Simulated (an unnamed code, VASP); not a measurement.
# Cross-check of RbBr between VASP and the unnamed code

Wanted: the spread between two codes on one cell, functional and k mesh. The cell is taken from a series of runs on this material, whose earlier steps may have relaxed, scaled, displaced or heated it; both programs get it as it stands.

Method: plane waves, with VASP 6.6.1 beside it; LDA, in the unnamed code.

**1. Set-up**

The structure is cubic, space group Fm-3m (No. 225). Conventional cell: a = 6.854 Å, b = 6.854 Å, c = 6.854 Å, α = 90.00°, β = 90.00°, γ = 90.00°. Rb has 6 Br at 3.43 Å nearest. Nearest to Br lie 6 Rb at 3.43 Å. Farther neighbours and most contacts between anions are not listed.

Coordinates:

```cif
data_structure
_symmetry_space_group_name_H-M 'P 1'
_symmetry_Int_Tables_number 1
_cell_length_a 4.8465
_cell_length_b 4.8465
_cell_length_c 4.8465
_cell_angle_alpha 60.000
_cell_angle_beta 60.000
_cell_angle_gamma 60.000
_cell_volume 80.50
loop_
_atom_site_label
_atom_site_type_symbol
_atom_site_fract_x
_atom_site_fract_y
_atom_site_fract_z
_atom_site_occupancy
Rb1 Rb 0.00000 0.00000 0.00000 1
Br2 Br 0.50000 0.50000 0.50000 1
```

**2. VASP: dielectric response, LDA**

The response to a field tests empty states and converges slowly with the mesh.

Lines of VASP's logs that name or quote its potential files are left out.

The input, INCAR:

```
SYSTEM = RbBr
PREC = Accurate
ENCUT = 400
EDIFF = 1E-08
NELM = 120
ISMEAR = 0
SIGMA = 0.01
LREAL = .FALSE.
ALGO = Normal
GGA = CA
NBANDS = 14
LORBIT = 11
LWAVE = .FALSE.
LCHARG = .FALSE.
ISIF = 2
LEPSILON = .TRUE.
LASPH = .TRUE.
GGA_COMPAT = .FALSE.
EFERMI = MIDGAP
```

The input, POSCAR:

```
RbBr
1.0
    0.0000000000      3.4270000000      3.4270000000
    3.4270000000      0.0000000000      3.4270000000
    3.4270000000      3.4270000000      0.0000000000
Rb Br
1 1
Direct
    0.0000000000      0.0000000000      0.0000000000
    0.5000000000      0.5000000000      0.5000000000
```

The input, KPOINTS:

```
Automatic mesh
0
Gamma
6 6 6
0 0 0
```

Potentials, in the order of the species: Rb_sv and Br (LDA family, release 64).

On the command line:

```bash
> mpirun -np 1 vasp_std
```

Numbers of over 12 decimals in the logs are rounded to 6 here.

The program printed:

```text
[banner, memory and clock lines left out]
running    1 mpi-ranks, on    1 nodes
 distrk:  each k-point on    1 cores,    1 groups
 distr:  one band on    1 cores,    1 groups

 POSCAR found type information on POSCAR RbBr
 POSCAR found :  2 types and       2 ions
 LDA part: xc-table for (Slater(with rela. corr.)+CA(PZ))
 , standard interpolation
 POSCAR, INCAR and KPOINTS ok, starting setup
 FFT: planning ... GRIDC
 FFT: planning ... GRID_SOFT
 FFT: planning ... GRID
 WAVECAR not read
 entering main loop
       N       E                     dE             d eps       ncg     rms          rms(c)
DAV:   1     0.743870763645E+02    0.74387E+02   -0.56550E+03   448   0.787E+02
DAV:   2    -0.192556954955E+01   -0.76313E+02   -0.71929E+02   646   0.159E+02
DAV:   3    -0.680963051794E+01   -0.48841E+01   -0.48631E+01   580   0.419E+01
DAV:   4    -0.692928554318E+01   -0.11966E+00   -0.11964E+00   642   0.647E+00
DAV:   5    -0.693012535934E+01   -0.83982E-03   -0.83980E-03   598   0.553E-01    0.286E+00
DAV:   6    -0.672284516188E+01    0.20728E+00   -0.26697E-01   532   0.239E+00    0.191E+00
DAV:   7    -0.669339099255E+01    0.29454E-01   -0.92139E-02   550   0.151E+00    0.918E-01
DAV:   8    -0.669414922805E+01   -0.75824E-03   -0.79370E-03   588   0.489E-01    0.793E-02
DAV:   9    -0.669422896323E+01   -0.79735E-04   -0.47869E-04   604   0.103E-01    0.489E-02
DAV:  10    -0.669428549782E+01   -0.56535E-04   -0.58595E-05   478   0.515E-02    0.823E-03
DAV:  11    -0.669428697507E+01   -0.14772E-05   -0.67353E-06   586   0.142E-02    0.541E-03
DAV:  12    -0.669428698780E+01   -0.12733E-07   -0.16816E-06   496   0.660E-03    0.132E-03
DAV:  13    -0.669428698953E+01   -0.17280E-08   -0.47367E-08   586   0.146E-03
   1 F= -.66942870E+01 E0= -.66942870E+01  d E =0.000000E+00
 Linear response reoptimize wavefunctions to high precision
DAV:   1    -0.669428698933E+01    0.19986E-09   -0.19176E-08   502   0.761E-04
DAV:   2    -0.669428698931E+01    0.20464E-10   -0.51973E-10   356   0.156E-04
 Linear response G [H, r] |phi>, progress :
  Direction:   1
       N       E                     dE             d eps       ncg     rms
RMM:   1    -0.583575901888E+02   -0.58358E+02    0.36676E+02   869   0.866E+01
RMM:   2    -0.610496300425E+02   -0.26920E+01   -0.79994E+00   850   0.172E+01
RMM:   3    -0.613090363518E+02   -0.25941E+00   -0.15206E+00   951   0.477E+00
RMM:   4    -0.613509962134E+02   -0.41960E-01   -0.28411E-01  1012   0.152E+00
RMM:   5    -0.613560787718E+02   -0.50826E-02   -0.62748E-02   985   0.626E-01
RMM:   6    -0.613570437231E+02   -0.96495E-03   -0.23783E-02  1026   0.290E-01
RMM:   7    -0.613573074408E+02   -0.26372E-03    0.15533E-02  1015   0.134E-01
RMM:   8    -0.613573738575E+02   -0.66417E-04    0.56283E-03   981   0.619E-02
RMM:   9    -0.613573883241E+02   -0.14467E-04    0.43833E-03   988   0.298E-02
RMM:  10    -0.613573925040E+02   -0.41799E-05    0.28047E-03   968   0.144E-02
RMM:  11    -0.613573937274E+02   -0.12234E-05    0.18741E-03   916   0.745E-03
RMM:  12    -0.613573939101E+02   -0.18267E-06    0.64453E-04   844   0.400E-03
RMM:  13    -0.613573942068E+02   -0.29676E-06    0.45921E-04   725   0.220E-03
RMM:  14    -0.613573944568E+02   -0.25002E-06    0.22281E-04   625   0.128E-03
RMM:  15    -0.613573977532E+02   -0.32963E-05    0.12320E-04   546   0.790E-04
RMM:  16    -0.613573976668E+02    0.86421E-07    0.72324E-05   511   0.540E-04
RMM:  17    -0.613573974569E+02    0.20986E-06    0.41201E-05   493   0.405E-04
RMM:  18    -0.613573972693E+02    0.18763E-06    0.24723E-05   468   0.333E-04
RMM:  19    -0.613573971044E+02    0.16487E-06    0.22916E-05   447   0.291E-04
RMM:  20    -0.613573993578E+02   -0.22534E-05   -0.16138E-05   424   0.269E-04
RMM:  21    -0.613573981371E+02    0.12206E-05   -0.85869E-06   390   0.257E-04
RMM:  22    -0.613573966417E+02    0.14955E-05    0.23484E-05   373   0.251E-04
RMM:  23    -0.613573966213E+02    0.20400E-07   -0.59772E-06   354   0.247E-04
 Linear response G [H, r] |phi>, progress :
  Direction:   2
       N       E                     dE             d eps       ncg     rms
RMM:   1    -0.553356272002E+02   -0.55336E+02    0.39214E+02   899   0.866E+01
RMM:   2    -0.583294016270E+02   -0.29938E+01   -0.65644E+00   842   0.164E+01
RMM:   3    -0.585427063898E+02   -0.21330E+00   -0.11611E+00   962   0.446E+00
RMM:   4    -0.585762421216E+02   -0.33536E-01   -0.23044E-01  1002   0.138E+00
RMM:   5    -0.585807547071E+02   -0.45126E-02   -0.63774E-02   987   0.582E-01
RMM:   6    -0.585815281903E+02   -0.77348E-03   -0.22669E-02  1042   0.283E-01
RMM:   7    -0.585819904323E+02   -0.46224E-03    0.47953E-03  1014   0.123E-01
RMM:   8    -0.585820632973E+02   -0.72865E-04    0.50645E-03  1003   0.511E-02
RMM:   9    -0.585820758285E+02   -0.12531E-04    0.12652E-03  1019   0.251E-02
RMM:  10    -0.585820802341E+02   -0.44056E-05    0.51047E-04   983   0.115E-02
[...]
RMM:  20    -0.589177423210E+02   -0.41356E-07    0.30688E-05   409   0.276E-04
RMM:  21    -0.589177423701E+02   -0.49071E-07    0.22650E-05   403   0.246E-04
RMM:  22    -0.589177423970E+02   -0.26936E-07    0.21410E-05   380   0.228E-04
RMM:  23    -0.589177424193E+02   -0.22285E-07    0.16731E-05   372   0.216E-04
RMM:  24    -0.589177420011E+02    0.41827E-06    0.19157E-05   365   0.209E-04
[...]
dielectric tensor                  component  2 :     0.208     2.925    -0.146
 Linear response to external field (no local field effect), progress :
  Direction:   3
       N       E                     dE             d eps       ncg     rms          rms(c)
RMM:   1    -0.374807308138E+00   -0.37481E+00   -0.76872E-01   963   0.270E+00
RMM:   2    -0.387184973699E+00   -0.12378E-01   -0.44646E-02   894   0.677E-01
RMM:   3    -0.389549935833E+00   -0.23650E-02   -0.35294E-03   952   0.183E-01
RMM:   4    -0.389746850361E+00   -0.19691E-03   -0.36813E-04   979   0.528E-02
RMM:   5    -0.389768750618E+00   -0.21900E-04   -0.50454E-05   914   0.187E-02
RMM:   6    -0.389771869434E+00   -0.31188E-05   -0.53338E-06   895   0.703E-03
RMM:   7    -0.389772356189E+00   -0.48675E-06   -0.28615E-05   862   0.289E-03
RMM:   8    -0.389772432037E+00   -0.75848E-07   -0.23198E-05   846   0.988E-04
RMM:   9    -0.389772440805E+00   -0.87678E-08   -0.58845E-06   789   0.342E-04
RMM:  10    -0.389772441100E+00   -0.29523E-09   -0.36648E-06   717   0.137E-04
RMM:  11    -0.389772441935E+00   -0.83525E-09   -0.74326E-07   602   0.694E-05
RMM:  12    -0.389772441891E+00    0.43983E-10   -0.37647E-07   492   0.506E-05
RMM:  13    -0.389772426040E+00    0.15851E-07    0.33273E-08   428   0.476E-05
RMM:  14    -0.389772426072E+00   -0.31714E-10    0.29024E-08   377   0.466E-05
 change of polarisation eV/A/(eV/A) component  3 :     0.049    -0.065     0.780
 dielectric tensor                  component  3 :     0.110    -0.146     2.752
 Linear response to external field, progress :
  Direction:   1
       N       E                     dE             d eps       ncg     rms          rms(c)
RMM:   1    -0.418541265708E+00   -0.41854E+00   -0.99874E-01  1814   0.280E+00
RMM:   2    -0.430556893188E+00   -0.12016E-01   -0.45333E-02  1685   0.705E-01    0.140E+00
RMM:   3    -0.379715451378E+00    0.50841E-01   -0.74835E-02  1501   0.122E+00    0.670E-01
RMM:   4    -0.386904373725E+00   -0.71889E-02   -0.63459E-02  1518   0.104E+00    0.167E-01
RMM:   5    -0.397069905114E+00   -0.10166E-01   -0.28141E-03  1666   0.277E-01    0.200E-02
RMM:   6    -0.398521849906E+00   -0.14519E-02   -0.64272E-04  1791   0.917E-02    0.117E-02
RMM:   7    -0.398803130107E+00   -0.28128E-03   -0.58127E-05  1755   0.327E-02    0.779E-03
RMM:   8    -0.398871518495E+00   -0.68388E-04   -0.69034E-05  1822   0.136E-02    0.152E-03
RMM:   9    -0.398885199929E+00   -0.13681E-04   -0.46208E-05  1845   0.583E-03    0.890E-04
RMM:  10    -0.398883477440E+00    0.17225E-05   -0.18630E-05  1904   0.229E-03    0.556E-04
RMM:  11    -0.398881081876E+00    0.23956E-05   -0.52411E-06  1851   0.108E-03    0.852E-05
RMM:  12    -0.398880805906E+00    0.27597E-06   -0.23630E-06  1896   0.428E-04    0.791E-05
RMM:  13    -0.398880397161E+00    0.40874E-06   -0.19792E-06  1666   0.187E-04    0.852E-05
RMM:  14    -0.398880616318E+00   -0.21916E-06   -0.14926E-07  1280   0.941E-05    0.107E-05
RMM:  15    -0.398880632122E+00   -0.15804E-07   -0.85886E-08   994   0.577E-05    0.978E-06
 change of polarisation eV/A/(eV/A) component  1 :     0.720     0.068     0.025
 dielectric tensor                  component  1 :     2.619     0.153     0.057
 Linear response to external field, progress :
  Direction:   2
       N       E                     dE             d eps       ncg     rms          rms(c)
RMM:   1    -0.418617238280E+00   -0.41862E+00   -0.99950E-01  1822   0.281E+00
RMM:   2    -0.430575766034E+00   -0.11959E-01   -0.45276E-02  1694   0.714E-01    0.140E+00
RMM:   3    -0.379710514440E+00    0.50865E-01   -0.74758E-02  1504   0.122E+00    0.669E-01
RMM:   4    -0.386933837893E+00   -0.72233E-02   -0.64026E-02  1524   0.104E+00    0.168E-01
RMM:   5    -0.397038269921E+00   -0.10104E-01   -0.28085E-03  1682   0.278E-01    0.206E-02
RMM:   6    -0.398521959508E+00   -0.14837E-02   -0.64921E-04  1805   0.934E-02    0.118E-02
RMM:   7    -0.398801971733E+00   -0.28001E-03   -0.90293E-05  1775   0.337E-02    0.807E-03
RMM:   8    -0.398874110127E+00   -0.72138E-04   -0.51318E-05  1840   0.141E-02    0.154E-03
RMM:   9    -0.398885733232E+00   -0.11623E-04   -0.38338E-05  1842   0.605E-03    0.901E-04
RMM:  10    -0.398883595338E+00    0.21379E-05   -0.79071E-06  1912   0.239E-03    0.597E-04
RMM:  11    -0.398881206725E+00    0.23886E-05   -0.59998E-06  1877   0.108E-03    0.997E-05
RMM:  12    -0.398880839450E+00    0.36728E-06   -0.13388E-06  1957   0.436E-04    0.780E-05
RMM:  13    -0.398880546984E+00    0.29247E-06   -0.11335E-06  1587   0.161E-04    0.618E-05
RMM:  14    -0.398880605726E+00   -0.58742E-07    0.29065E-07  1294   0.808E-05    0.712E-06
 change of polarisation eV/A/(eV/A) component  2 :     0.049     0.720    -0.024
 dielectric tensor                  component  2 :     0.111     2.619    -0.054
 Linear response to external field, progress :
  Direction:   3
       N       E                     dE             d eps       ncg     rms          rms(c)
RMM:   1    -0.418618909578E+00   -0.41862E+00   -0.99952E-01  1827   0.281E+00
RMM:   2    -0.430575879766E+00   -0.11957E-01   -0.45279E-02  1694   0.714E-01    0.140E+00
RMM:   3    -0.379710492751E+00    0.50865E-01   -0.74757E-02  1504   0.122E+00    0.669E-01
RMM:   4    -0.386933868800E+00   -0.72234E-02   -0.64026E-02  1524   0.104E+00    0.168E-01
RMM:   5    -0.397038380032E+00   -0.10105E-01   -0.28084E-03  1685   0.278E-01    0.206E-02
RMM:   6    -0.398521943611E+00   -0.14836E-02   -0.64945E-04  1807   0.935E-02    0.118E-02
RMM:   7    -0.398802062079E+00   -0.28012E-03   -0.57372E-05  1770   0.338E-02    0.812E-03
RMM:   8    -0.398874140943E+00   -0.72079E-04   -0.33001E-05  1846   0.142E-02    0.155E-03
RMM:   9    -0.398885833514E+00   -0.11693E-04   -0.56308E-05  1846   0.607E-03    0.900E-04
RMM:  10    -0.398883948211E+00    0.18853E-05   -0.23997E-05  1904   0.240E-03    0.620E-04
RMM:  11    -0.398881490669E+00    0.24575E-05   -0.55437E-06  1882   0.110E-03    0.117E-04
RMM:  12    -0.398880910284E+00    0.58038E-06   -0.28215E-06  1941   0.442E-04    0.911E-05
RMM:  13    -0.398880614050E+00    0.29623E-06   -0.22267E-06  1585   0.162E-04    0.637E-05
RMM:  14    -0.398880551588E+00    0.62462E-07   -0.51852E-08  1453   0.955E-05    0.120E-05
RMM:  15    -0.398880679921E+00   -0.12833E-06   -0.31876E-07   967   0.441E-05    0.528E-06
 change of polarisation eV/A/(eV/A) component  3 :    -0.001     0.015     0.720
 dielectric tensor                  component  3 :    -0.003     0.034     2.619
 Born effective charges drift removed
```

Hardware: 1 MPI rank of Intel Xeon Platinum 8259CL at 2.50GHz (Skylake/Cascade Lake), shared host.

From OUTCAR (step 2):

```text
ion  position               nearest neighbor table
   1  0.000  0.000  0.000-   2 3.43   2 3.43   2 3.43   2 3.43   2 3.43   2 3.43
   2  0.500  0.500  0.500-   1 3.43   1 3.43   1 3.43   1 3.43   1 3.43   1 3.43

  LATTYP: Found a face centered cubic cell.
 ALAT       =     6.8540000000

 Subroutine GETGRP returns: Found 48 space group operations
 (whereof 48 operations were pure point group operations)

The static configuration has the point symmetry O_h .

 Found     16 irreducible k-points:

   k-points           NKPTS =     16   k-points in BZ     NKDIM =     16   number of bands    NBANDS=     14

   dimension x,y,z NGX =    32 NGY =   32 NGZ =   32
   dimension x,y,z NGXF=    64 NGYF=   64 NGZF=   64

   ENCUT  =  400.0 eV  29.40 Ry    5.42 a.u.   7.90  7.90  7.90*2*pi/ulx,y,z

   NELECT =      16.0000    total number of electrons

 k-points in reciprocal lattice and weights: Automatic mesh
   0.00000000  0.00000000  0.00000000       0.005
   0.16666667  0.00000000  0.00000000       0.037
   0.33333333  0.00000000  0.00000000       0.037
   0.50000000  0.00000000  0.00000000       0.019
   0.16666667  0.16666667  0.00000000       0.028
   0.33333333  0.16666667  0.00000000       0.111
   0.50000000  0.16666667  0.00000000       0.111
  -0.33333333  0.16666667  0.00000000       0.111
  -0.16666667  0.16666667  0.00000000       0.056
[...]
-0.33333333  0.33333333  0.16666667       0.111
  -0.33333333  0.50000000  0.16666667       0.056

 average (electrostatic) potential at core
       1 -37.4853       2 -70.9036

  Total       -0.6108544     -0.6108544     -0.6108544      0.0000000      0.0000000      0.0000000
  in kB      -12.1583874    -12.1583874    -12.1583874      0.0000000      0.0000000      0.0000000
  external PRESSURE =     -12.1583874 kB  Pullay stress =       0.0000000 kB

  energy-cutoff  :      400.00
  volume of cell :       80.50
      direct lattice vectors                 reciprocal lattice vectors
     0.000000000  3.427000000  3.427000000    -0.145900204  0.145900204  0.145900204
     3.427000000  0.000000000  3.427000000     0.145900204 -0.145900204  0.145900204
     3.427000000  3.427000000  0.000000000     0.145900204  0.145900204 -0.145900204

 POSITION                                       TOTAL-FORCE (eV/Angst)
 -----------------------------------------------------------------------------------
      0.00000      0.00000      0.00000        -0.000000     -0.000000     -0.000000
      3.42700      3.42700      3.42700         0.000000      0.000000      0.000000
 -----------------------------------------------------------------------------------
    total drift:                                0.000000     -0.000000     -0.000000

 MACROSCOPIC STATIC DIELECTRIC TENSOR (including local field effects in DFT)
 ------------------------------------------------------
           2.619217     0.000000     0.000000
          -0.000000     2.619217     0.000000
          -0.000000    -0.000000     2.619217
 ------------------------------------------------------

 PIEZOELECTRIC TENSOR (including local field effects)  for field in x, y, z        (C/m^2)
          XX          YY          ZZ          XY          YZ          ZX
  --------------------------------------------------------------------------------
  x     0.00000     0.00000     0.00000     0.00000     0.00000     0.00000
  y     0.00000     0.00000     0.00000     0.00000     0.00000     0.00000
  z     0.00000     0.00000     0.00000     0.00000     0.00000     0.00000

 BORN EFFECTIVE CHARGES (including local field effects) (in |e|, cummulative output)
 ---------------------------------------------------------------------------------
 ion    1
    1     1.15173     0.00000     0.00000
    2     0.00000     1.15173     0.00000
    3     0.00000     0.00000     1.15173
 ion    2
    1    -1.15173     0.00000     0.00000
    2     0.00000    -1.15173     0.00000
    3     0.00000     0.00000    -1.15173
```

(Part 1 of 2 ends here.)

[Lines on the potential files, build, host, timing and source positions are cut from VASP's logs without a mark.]

[Logs are printed without paths, hosts, clocks, repeated set-up lines and the standing remarks that a program may print on its own settings, such as how far it seeks lower states.]

[Hosts, paths, dates, database ids (printed as entryN), source tags and the programs' standing remarks are cut or masked in the printed files.]

[VASP runs that did not converge can be left out without a line of their own.]
